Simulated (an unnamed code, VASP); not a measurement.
# One calculation of InRh, two programs

```
CELL_PARAMETERS angstrom
3.23884 0.00000 0.00000
0.00000 3.23884 0.00000
0.00000 0.00000 3.23884
ATOMIC_POSITIONS crystal
In 0.00000 0.00000 0.00000
Rh 0.50000 0.50000 0.50000
```

The cell comes from a database or a generator and needn't be the stable form of this composition.

Alike in both runs: functional PBE; k mesh 6 × 6 × 6; occupations gaussian, width 0.1 eV; no spin polarisation.

The unnamed code relaxed the structure, and its values are those at the end. VASP's run is a single point on that final structure, the one shown.

|  | VASP | unnamed code |
| --- | --- | --- |
| version | VASP 6.6.1 | unnamed code |
| potentials or method | VASP PAW PBE potentials, release 64 (In_d, Rh_pv) | scalar-relativistic, plane waves, PAW |
| plane-wave cutoff (eV) | 520 | 420 |
| valence electrons in the cell | 28 | 30 |

```tsv
	VASP	unnamed code	unnamed code less VASP
gap on the k mesh at the Fermi level (eV)	none	none	-
pressure (GPa)	-0.2	-0.3	-0.09
```

A gap of «none» marks a metal or a gap that the smearing closes. The two sets of potentials don't hold the same shells in valence.
